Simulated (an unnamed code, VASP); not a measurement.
## SrO: VASP beside the unnamed code

Aim: how closely do two programs agree when they are given the same cell, functional and k mesh? The cell is taken from a series of runs on this material, whose earlier steps may have relaxed, scaled, displaced or heated it; both programs get it as it stands.

Main program and level: unnamed code; plane waves, with VASP 6.6.1 beside it; PBEsol with D3(BJ).

### 1. The structure

Symmetry: Fm-3m, No. 225, cubic system. Conventional cell: a = 5.161 Å, b = 5.161 Å, c = 5.161 Å, α = 90.00°, β = 90.00°, γ = 90.00°. Nearest to Sr lie 6 O at 2.58 Å. Nearest to O lie 6 Sr at 2.58 Å. Farther neighbours and most contacts between anions are not listed.

Structure file:

```
Sr O
1.0
     0.00000    2.58066    2.58066
     2.58066    0.00000    2.58066
     2.58066    2.58066    0.00000
Sr O
1 1
Direct
  0.00000 0.00000 0.00000
  0.50000 0.50000 0.50000
```

### 2. VASP: relaxation of cell and atoms, PBEsol with D3(BJ)

The relaxed volume is the usual yardstick between codes: in a stiff, nearly cubic crystal its relative difference is about their pressure difference at one cell divided by the bulk modulus.

Lines of VASP's logs that name or quote its potential files are left out.

Input file INCAR:

```
PREC = Accurate
ENCUT = 600
EDIFF = 1E-6
ISMEAR = 0
SIGMA = 0.02
LREAL = False
LASPH = True
NELM = 60
ALGO = Normal
ISIF = 3
LWAVE = False
LCHARG = False
GGA = PS
IVDW = 12
IBRION = 2
NSW = 80
EDIFFG = -0.005
```

Input file POSCAR:

```
SrO
1.0
    0.0000000000      2.5806600000      2.5806600000
    2.5806600000      0.0000000000      2.5806600000
    2.5806600000      2.5806600000      0.0000000000
Sr O
1 1
Direct
    0.0000000000      0.0000000000      0.0000000000
    0.5000000000      0.5000000000      0.5000000000
```

Input file KPOINTS:

```
Automatic mesh
0
Gamma
  6 6 6
```

Potentials, in the order of the species: Sr_sv and O (PBE family, release 64).

On the command line:

```bash
> mpirun -np 1 vasp_std > vasp.out
```

Numbers of over 12 decimals in the logs are rounded to 6 here.

Log:

```text
[banner, memory and clock lines left out]
POSCAR found type information on POSCAR SrO
 POSCAR found :  2 types and       2 ions
|                                                                             |
|                                                                             |
|     You enforced a specific xc type in the INCAR file but a different       |
|     [... a line on the potential file left out ...]
|     I HOPE YOU KNOW WHAT YOU ARE DOING!                                     |
|                                                                             |

 LDA part: xc-table for (Slater+PW92), standard interpolation
 POSCAR, INCAR and KPOINTS ok, starting setup
 FFT: planning ... GRIDC
 FFT: planning ... GRID_SOFT
 FFT: planning ... GRID
 WAVECAR not read
 entering main loop
N       E                     dE             d eps       ncg     rms          rms(c)
DAV:   1     0.829398598576E+02    0.82940E+02   -0.92451E+03   384   0.144E+03
DAV:   2    -0.103981337388E+02   -0.93338E+02   -0.83551E+02   512   0.265E+02
DAV:   3    -0.145023071141E+02   -0.41042E+01   -0.40517E+01   500   0.544E+01
DAV:   4    -0.146089718535E+02   -0.10666E+00   -0.10662E+00   540   0.769E+00
DAV:   5    -0.146107662927E+02   -0.17944E-02   -0.17944E-02   492   0.750E-01    0.167E+01
DAV:   6    -0.127906175374E+02    0.18201E+01   -0.92308E+00   440   0.228E+01    0.201E+01
DAV:   7    -0.126630274658E+02    0.12759E+00   -0.56161E-01   472   0.671E+00    0.116E+01
DAV:   8    -0.126382666680E+02    0.24761E-01   -0.13599E-01   412   0.410E+00    0.784E-01
DAV:   9    -0.126385399877E+02   -0.27332E-03   -0.98351E-03   552   0.825E-01    0.215E-01
DAV:  10    -0.126387822160E+02   -0.24223E-03   -0.64804E-04   420   0.261E-01    0.726E-02
DAV:  11    -0.126388570525E+02   -0.74837E-04   -0.75555E-05   408   0.818E-02    0.353E-02
DAV:  12    -0.126388641716E+02   -0.71191E-05   -0.10885E-05   552   0.284E-02    0.443E-02
DAV:  13    -0.126388632528E+02    0.91884E-06   -0.80335E-07   288   0.118E-02
   1 F= -.13154195E+02 E0= -.13154195E+02  d E =-.131542E+02
       N       E                     dE             d eps       ncg     rms          rms(c)
DAV:   1    -0.130672425010E+02   -0.42838E+00   -0.96085E+00   476   0.300E+01    0.726E+00
DAV:   2    -0.126961486061E+02    0.37109E+00   -0.14508E+00   412   0.102E+01    0.172E+00
DAV:   3    -0.126238341061E+02    0.72315E-01   -0.18883E-01   556   0.447E+00    0.136E+00
DAV:   4    -0.126141306843E+02    0.97034E-02   -0.83867E-02   588   0.217E+00    0.114E+00
DAV:   5    -0.126198737516E+02   -0.57431E-02   -0.56322E-03   548   0.697E-01    0.194E-01
DAV:   6    -0.126197227237E+02    0.15103E-03   -0.21651E-03   640   0.433E-01    0.158E-01
DAV:   7    -0.126199278168E+02   -0.20509E-03   -0.36250E-04   652   0.156E-01    0.498E-02
DAV:   8    -0.126199220439E+02    0.57729E-05   -0.17315E-05   436   0.437E-02    0.758E-03
DAV:   9    -0.126199225173E+02   -0.47341E-06   -0.59777E-06   568   0.150E-02
   2 F= -.13169875E+02 E0= -.13169875E+02  d E =-.156801E-01
       N       E                     dE             d eps       ncg     rms          rms(c)
DAV:   1    -0.126721722755E+02   -0.52250E-01   -0.82404E-01   460   0.873E+00    0.185E+00
DAV:   2    -0.126411868684E+02    0.30985E-01   -0.13294E-01   428   0.316E+00    0.530E-01
DAV:   3    -0.126346390544E+02    0.65478E-02   -0.15367E-02   504   0.133E+00    0.641E-01
DAV:   4    -0.126336339300E+02    0.10051E-02   -0.67367E-03   600   0.619E-01    0.509E-01
DAV:   5    -0.126340419553E+02   -0.40803E-03   -0.47457E-04   596   0.178E-01    0.173E-01
DAV:   6    -0.126341430377E+02   -0.10108E-03   -0.63560E-04   612   0.170E-01    0.140E-02
DAV:   7    -0.126341412367E+02    0.18010E-05   -0.58963E-06   452   0.246E-02    0.584E-03
DAV:   8    -0.126341410546E+02    0.18210E-06   -0.15019E-06   376   0.975E-03
   3 F= -.13173562E+02 E0= -.13173562E+02  d E =-.193664E-01
[... lines that VASP prints between these steps are left out, but for these:]
 reached required accuracy - stopping structural energy minimisation
```

From OUTCAR (step 2):

```text
 ion  position               nearest neighbor table
   1  0.000  0.000  0.000-   2 2.58   2 2.58   2 2.58   2 2.58   2 2.58   2 2.58
   2  0.500  0.500  0.500-   1 2.58   1 2.58   1 2.58   1 2.58   1 2.58   1 2.58

----------------------------------------------------------------------------------------

  volume of cell :      34.3734

  direct lattice vectors                    reciprocal lattice vectors
     0.000000000  2.580660000  2.580660000    -0.193748886  0.193748886  0.193748886
     2.580660000  0.000000000  2.580660000     0.193748886 -0.193748886  0.193748886
     2.580660000  2.580660000  0.000000000     0.193748886  0.193748886 -0.193748886

 Following reciprocal coordinates:
            Coordinates               Weight
  0.000000  0.000000  0.000000      1.000000
  0.166667  0.000000  0.000000      8.000000
  0.333333  0.000000  0.000000      8.000000
  0.500000  0.000000  0.000000      4.000000
  0.166667  0.166667  0.000000      6.000000
  0.333333  0.166667  0.000000     24.000000
  0.500000  0.166667  0.000000     24.000000
 -0.333333  0.166667  0.000000     24.000000
 -0.166667  0.166667  0.000000     12.000000
  0.333333  0.333333  0.000000      6.000000
  0.500000  0.333333  0.000000     24.000000
 -0.333333  0.333333  0.000000     12.000000
  0.500000  0.500000  0.000000      3.000000
  0.500000  0.333333  0.166667     24.000000
 -0.333333  0.333333  0.166667     24.000000
 -0.333333  0.500000  0.166667     12.000000
[...]
1     -30.4805      2.00000
      2     -13.3930      2.00000
      3     -12.0960      2.00000
      4     -12.0960      2.00000
      5     -12.0960      2.00000
      6       1.6462      2.00000
      7       1.6462      2.00000
      8       1.6462      2.00000
      9       5.7057      0.00000
     10       7.8761      0.00000
     11       7.8761      0.00000
     12       7.8761      0.00000

 k-point     2 :       0.1667    0.0000    0.0000
  band No.  band energies     occupation
      1     -30.4401      2.00000
      2     -13.9630      2.00000
      3     -12.1190      2.00000
      4     -12.1190      2.00000
      5     -11.6229      2.00000
      6       0.8836      2.00000
      7       1.2913      2.00000
      8       1.2913      2.00000
      9       6.8953      0.00000
     10       7.6582      0.00000
     11       8.4377      0.00000
     12       8.4377      0.00000

 k-point     3 :       0.3333    0.0000    0.0000
  band No.  band energies     occupation
      1     -30.3578      2.00000
      2     -14.6948      2.00000
      3     -12.1639      2.00000
      4     -12.1639      2.00000
      5     -11.0857      2.00000
      6      -0.1998      2.00000
      7       0.6889      2.00000
      8       0.6889      2.00000
      9       7.8731      0.00000
     10       9.0618      0.00000
     11       9.8077      0.00000
     12       9.8077      0.00000

 k-point     4 :       0.5000    0.0000    0.0000
  band No.  band energies     occupation
      1     -30.3159      2.00000
      2     -14.9877      2.00000
      3     -12.1858      2.00000
      4     -12.1858      2.00000
      5     -10.8900      2.00000
      6      -0.6441      2.00000
      7       0.4256      2.00000
      8       0.4256      2.00000
      9       8.2779      0.00000
     10      10.1985      0.00000
     11      10.6810      0.00000
     12      10.6810      0.00000

------------------------ aborting loop because EDIFF is reached ----------------------------------------

 Edisp (eV)   -0.53942

 E8    (eV) :    -0.3888

  FORCE on cell =-STRESS in cart. coord.  units (eV):
  Direction    XX          YY          ZZ          XY          YZ          ZX
  --------------------------------------------------------------------------------------
  augment    10.06403    10.06403    10.06403    -0.00002    -0.00002    -0.00002
  -------------------------------------------------------------------------------------
  Total       0.00082     0.00082     0.00082     0.00000     0.00000    -0.00000
  in kB       0.04005     0.04005     0.04005     0.00000     0.00000    -0.00000
  external pressure =        0.04 kB  Pullay stress =        0.00 kB

 VOLUME and BASIS-vectors are now :
 -----------------------------------------------------------------------------
  energy-cutoff  :      600.00
  volume of cell :       32.89
      direct lattice vectors                 reciprocal lattice vectors
     0.000000000  2.542941968  2.542941968    -0.196622655  0.196622655  0.196622655
     2.542941968  0.000000000  2.542941968     0.196622655 -0.196622655  0.196622655
     2.542941968  2.542941968 -0.000000000     0.196622655  0.196622655 -0.196622655

 POSITION                                       TOTAL-FORCE (eV/Angst)
 -----------------------------------------------------------------------------------
      0.00000      0.00000     -0.00000        -0.000000     -0.000000     -0.000000
      2.54294      2.54294      2.54294         0.000000      0.000000      0.000000
 -----------------------------------------------------------------------------------
    total drift:                                0.000000      0.000000      0.000000

  FREE ENERGIE OF THE ION-ELECTRON SYSTEM (eV)
  ---------------------------------------------------
  free  energy   TOTEN  =       -13.1735616643 eV

  energy  without entropy=      -13.1735616643  energy(sigma->0) =      -13.17356166

 reached required accuracy - stopping structural energy minimisation

[... 12 further parts left out ...]
```

### 3. The unnamed code: relaxation of cell and atoms, PBEsol with D3(BJ)

The unnamed code runs on its default PAW (the set named soft_2) files.

The same cell, functional, mesh and smearing now go to the unnamed code, which takes its cutoff from its data sets.

Input file input.yaml:

```yaml
crystal:
  lattice:
    - [0.0, 2.58066, 2.58066]
    - [2.58066, 0.0, 2.58066]
    - [2.58066, 2.58066, 0.0]
  atoms:
    - { symbol: Sr, position: [0.0, 0.0, 0.0] }
    - { symbol: O, position: [0.5, 0.5, 0.5] }
kpoints:
  mp_grid: { grid: [6, 6, 6] }
hamiltonian:
  xc: pbesol
  dispersion: d3bj
scf:
  occupations: { method: gaussian, width: 0.02 }
output:
  forces: true
  stress: true
  eigenvalues: true
  write_density: true
  write_potential: true
  elf: true
  volumetric_format: npy
relax:
  adjacent_minimum: "off"
  f_tol: 0.005
  max_steps: 60
  cell: { stress_tol: 0.03 }
```

On the command line:

```bash
> dft run input.yaml --threads 4 --pin off --max-ram 8192MiB --backend cpu --events-out ev --progress --plain --runs-dir out
```

Log:

```text
Engine: dft, x86_64-unknown-linux-gnu
Pseudopotentials: kind: paw
Pseudopotential: Sr, paw, valence charge 10, recommended cutoff 420 eV (normal), Sr.paw
Pseudopotential: O, paw, valence charge 6, recommended cutoff 420 eV (normal), O.paw
Functional definition: PBEsol
  exchange = pbesol_x
  correlation = pbesol_c
Crystal: 2 atoms, lattice volume = 34.373 Å³
Basis set: ecut = 420 eV, 645 PW (Γ), exchange–correlation on 50×50×50 points (8 copies of the dense FFT grid, shifted against one another)
Bands: 12, of which v1, the nominal top of the filled ones, is band 8 counted from 1 (7 counted from 0)
Symmetry: 48 space group operations
Space group: Fm-3m (ITA 225), of the structure as read, at distance tolerance 3.3e-5 Å
k-points: 16 of 216
Non-local potential: Sr, projectors of the file, l = 0: 3, l = 1: 2, l = 2: 2
Non-local potential: O, projectors of the file, l = 0: 2, l = 1: 2, l = 2: 1
PAW form: soft (Blöchl's): semilocal exchange-correlation on the pseudo side does not see the compensation charge
PAW frozen core: Sr, regenerated for the run's functional, and the local potential with it (the file was generated under x = pbe(κ = 0.804, μ = 0.219515), c = pbe(β = 0.066725))
PAW frozen core: O, regenerated for the run's functional, and the local potential with it (the file was generated under x = pbe(κ = 0.804, μ = 0.219515), c = pbe(β = 0.066725))
PAW one-centre angular grid: Sr, 110 points (default); XC on 64 Gauss nodes
PAW one-centre angular grid: O, 110 points (default); XC on 64 Gauss nodes
Initial density: superposition of atomic densities (neutral atoms: chi_scale 0, normalization atom), corrected by the library's trained network
Initial wavefunctions: pseudopotential atomic-orbital guess
Functional: x = pbesol(κ = 0.804, μ = 0.123457), c = pbesol(β = 0.046)
SCF iter   1: F=—  HF=-4056.640849 eV  |F-HF|=—  |Δ(HF+E_count)|=         —  Δρ=1.45e-2  dr2=6.86e-2  ethr=1.77e-3  ⟨swp⟩=8.6  Hψ=1507  notcnv=0
preconditioner: auto → none  [insulator: Δε(μ)=2.970 eV  Ē_g=15.954 eV  σ=0.020 eV  W_gap=1.00  n_scr=8 (ndim 8)  ℏωp=23.7 eV  f_vac=0.000  D(μ)=0.00/eV (n_scr^D=0)  ε∞_Penn≈3.2]
SCF iter   2: F=—  HF=-4056.626422 eV  |F-HF|=—  |Δ(HF+E_count)|=   1.44e-2  Δρ=2.48e-3  dr2=2.63e-3  ethr=4.29e-4  ⟨swp⟩=2.1  Hψ=389  notcnv=0
SCF iter   3: F=—  HF=-4056.626113 eV  |F-HF|=—  |Δ(HF+E_count)|=   3.09e-4  Δρ=5.61e-4  dr2=6.41e-5  ethr=1.64e-5  ⟨swp⟩=2.0  Hψ=265  notcnv=0
SCF iter   4: F=—  HF=-4056.626121 eV  |F-HF|=—  |Δ(HF+E_count)|=   8.00e-6  Δρ=4.66e-5  dr2=6.38e-7  ethr=4.01e-7  ⟨swp⟩=2.7  Hψ=300  notcnv=0
iter 5 did not close the SCF: its close was put off for the readings that it lacked (scf_convergence_deferred on its scf_iter line)
SCF iter   5: F=-4056.626121 eV  HF=-4056.626121 eV  |F-HF|=1.97e-9  |Δ(HF+E_count)|=   1.16e-7  Δρ=9.65e-6  dr2=1.69e-8  ethr=3.99e-9  ⟨swp⟩=2.2  Hψ=299  notcnv=0
SCF iter   6: F=-4056.626121 eV  HF=-4056.626121 eV  |F-HF|=5.78e-11  |Δ(HF+E_count)|=   4.64e-9  Δρ=8.07e-7  dr2=1.67e-10  ethr=1.06e-10  ⟨swp⟩=6.7  Hψ=1194  notcnv=0
SCF 1 converged in 6 iterations: F = -4056.626121 eV  dr2 = 1.67e-10
  greatest PAW one-centre occupation: 0.987 electrons in one spin orbital (limit 2), on the Sr atom at site 0 (counted from 0), in its partial waves of l = 0
relax step   1: F+E_penalty+E_count = -4056.62612063 eV  Δ(F+E_penalty+E_count) = +0.000e0 eV  max|allowed force component| = 1.783e-29 eV/Å  Δτ_max = 0.0000 Å  P = -4.512 GPa  Ω = 34.373 Å³  (6 SCF iters, dr2 threshold 1.00e-7 eV, accepted)
[...]
relax step   6: F+E_penalty+E_count = -4056.65061932 eV  Δ(F+E_penalty+E_count) = +3.396e-3 eV  max|allowed force component| = 8.677e-30 eV/Å  Δτ_max = 0.0000 Å  P = -0.177 GPa  Ω = 32.747 Å³  stress off target by 1.77e-1 GPa  SCF on the basis re-selected at this cell (its energy is not comparable with the rows above)  (6 SCF iters)
[...]
relax step   7: F+E_penalty+E_count = -4056.65079546 eV  Δ(F+E_penalty+E_count) = -1.761e-4 eV  max|allowed force component| = 9.696e-30 eV/Å  Δτ_max = 0.0000 Å  P = -0.000 GPa  Ω = 32.691 Å³  energy of the carried Pulay correction = +1.451e-4 eV  (6 SCF iters, accepted)
[...]
relax step   8: F+E_penalty+E_count = -4056.65072156 eV  Δ(F+E_penalty+E_count) = +7.390e-5 eV  max|allowed force component| = 7.626e-30 eV/Å  Δτ_max = 0.0000 Å  P = -0.004 GPa  Ω = 32.691 Å³  stress off target by 4.39e-3 GPa  SCF on the basis re-selected at this cell (its energy is not comparable with the rows above)  (9 SCF iters)
basis re-selected at this cell: Δ(F+E_penalty+E_count) = +7.390e-5 eV, ΔP = -0.004 GPa vs the last step (what re-selecting the basis moved, of the pressure what is left beyond the Pulay correction that the steps carried, after the strain that the cell walked since its last selection, with what the two solves' SCF thresholds leave and, on support functions, any second-order correction that the steps lacked; it is no measure of the basis error at this ecutwfc). The dense FFT grid was sized anew with the basis: this SCF ran on 24×24×24 points, the steps before it on 25×25×25, so part of this shift can come from that change (see relax.cell in the input reference). [rest of the remark cut]
SCF converged after 9 iterations
Free energy (F): -4056.650722 eV
Harris-Foulkes:  -4056.650722 eV  (|F-HF|=1.82e-12)
Internal energy: -4056.650722 eV  (E = F + TS)
E sigma→0 (E₀):  -4056.650722 eV
Fermi energy:    9.785783 eV
--- Per-component energies (eV) ---
  E_band       = -51.700863
  E_kinetic    = 423.404961
  E_local      = -844.549871  (includes V_loc(G=0)·N_el)
  E_nonlocal   = 251.978239
  E_hartree    = 226.306692
  E_xc         = -246.922079
  E_vxc        = -258.204526  (∫ρ·V_xc dr)
  E_paw        = -2796.514084  (= ΣΔE_a)
  E_vpaw       = -76.945491  (= ΣTr[D̂ρ^β])
  E_aug_tail   = 0.002440  (compensation charges beyond the density's cutoff)
  E_ewald      = -1069.983677
  E_disp       = -0.542978  (pairwise vdW)
  E_core_change = 0.169635  (= ΣΔE_core)
  E_smearing   = -0.000000  (= −TS)
  E_closure    = 0.000000  (closes the sum)
  Σ components = -4056.650722   (vs F -4056.650722, Δ=0.00e0)
--- Forces (eV/Å), atoms counted from 1 ---
  atom   1  Sr    -0.00000000     0.00000000     0.00000000
  atom   2  O      0.00000000    -0.00000000     0.00000000
  max |Σ_I F_I| component: 1.42e-29 eV/Å
--- Stress (GPa, compression-positive) ---
       -0.004390      -0.000000       0.000000
       -0.000000      -0.004390      -0.000000
       -0.000000      -0.000000      -0.004390
  P = ⅓ Tr σ = -0.0044 GPa (-0.044 kbar)
--- Band table (eV; the first three rows and the last of 16) ---
  k-point 0: bands = [... 4 lower, -5.4431, 8.1985, 8.1985, 8.1985, 12.3306, 14.4920, 14.4920, 14.4920]
  k-point 1: bands = [... 4 lower, -4.9822, 7.4426, 7.8492, 7.8492, 13.5212, 14.2535, 15.0505, 15.0505]
  k-point 2: bands = [... 4 lower, -4.4506, 6.3683, 7.2561, 7.2561, 14.4690, 15.6730, 16.4246, 16.4246]
  k-point 15: bands = [... 4 lower, -5.0774, 7.2801, 7.8176, 7.9057, 12.8246, 15.9001, 16.9831, 19.6021]
--- Relaxed structure (6 steps of the walk, 5 accepted, 2 SCFs on fresh bases) ---
  F+E_penalty+E_count = -4056.65072156 eV   max|allowed force component| = 7.626e-30 eV/Å   (the final SCF, on the basis selected at the relaxed cell)
  cell:  # Å, volume = 32.6905 Å³
    - [0, 2.537839, 2.537839]
    - [2.537839, 0, 2.537839]
    - [2.537839, 2.537839, 0]
  atoms:
    - { symbol: Sr, position: [0, 0, 0] }
    - { symbol: O, position: [0.5, 0.5, 0.5] }
```

Run time: 13 s. Hardware: 4 threads of Intel Xeon at 2.50GHz (Skylake/Cascade Lake), shared host; peak memory 0.32 GiB.

Reading the cycles: dr2 is the Hartree energy of the density residual (eV), the measure of convergence; HF is the Harris–Foulkes estimate of the energy, which meets the free energy F at convergence.

### 4. Comparison

Known differences besides the potentials themselves: the cutoff is 420 eV in the unnamed code and 600 eV in VASP; the unnamed code makes its cores anew for this functional, VASP keeps those of its PBE data sets; the unnamed code adds a Pulay correction to the stress that steers its cell, VASP none. Total energies have different zeros and are not compared.

The two programs side by side:

```tsv
quantity	unnamed code	VASP	difference
volume (Å³)	32.69	32.89	-0.60 %
edge a after relaxation, in the typed setting (Å)	3.589	3.596	-0.20 %
```

### 5. Outcome

```yaml
difference_in_volume_relaxation_of_cell_and_atoms_pbesol_with_d3_bj: -0.60 %
```

**Reading.** The difference in volume is -0.60 % (relaxation of cell and atoms, PBEsol with D3(BJ)), within the 1.2 % picked in this series as the mark of a large difference, as far as the stopping tolerances let one tell. Such differences can come from data sets, numerical settings and the points named under the comparisons, not from the functional's error against experiment.

[Lines on the potential files, build, host, timing and source positions are cut from VASP's logs without a mark.]

[Logs are printed without paths, hosts, clocks, repeated set-up lines and the standing remarks that a program may print on its own settings, such as how far it seeks lower states.]

[Hosts, paths, dates, database ids (printed as entryN), source tags and the programs' standing remarks are cut or masked in the printed files.]

[VASP runs that did not converge can be left out without a line of their own.]
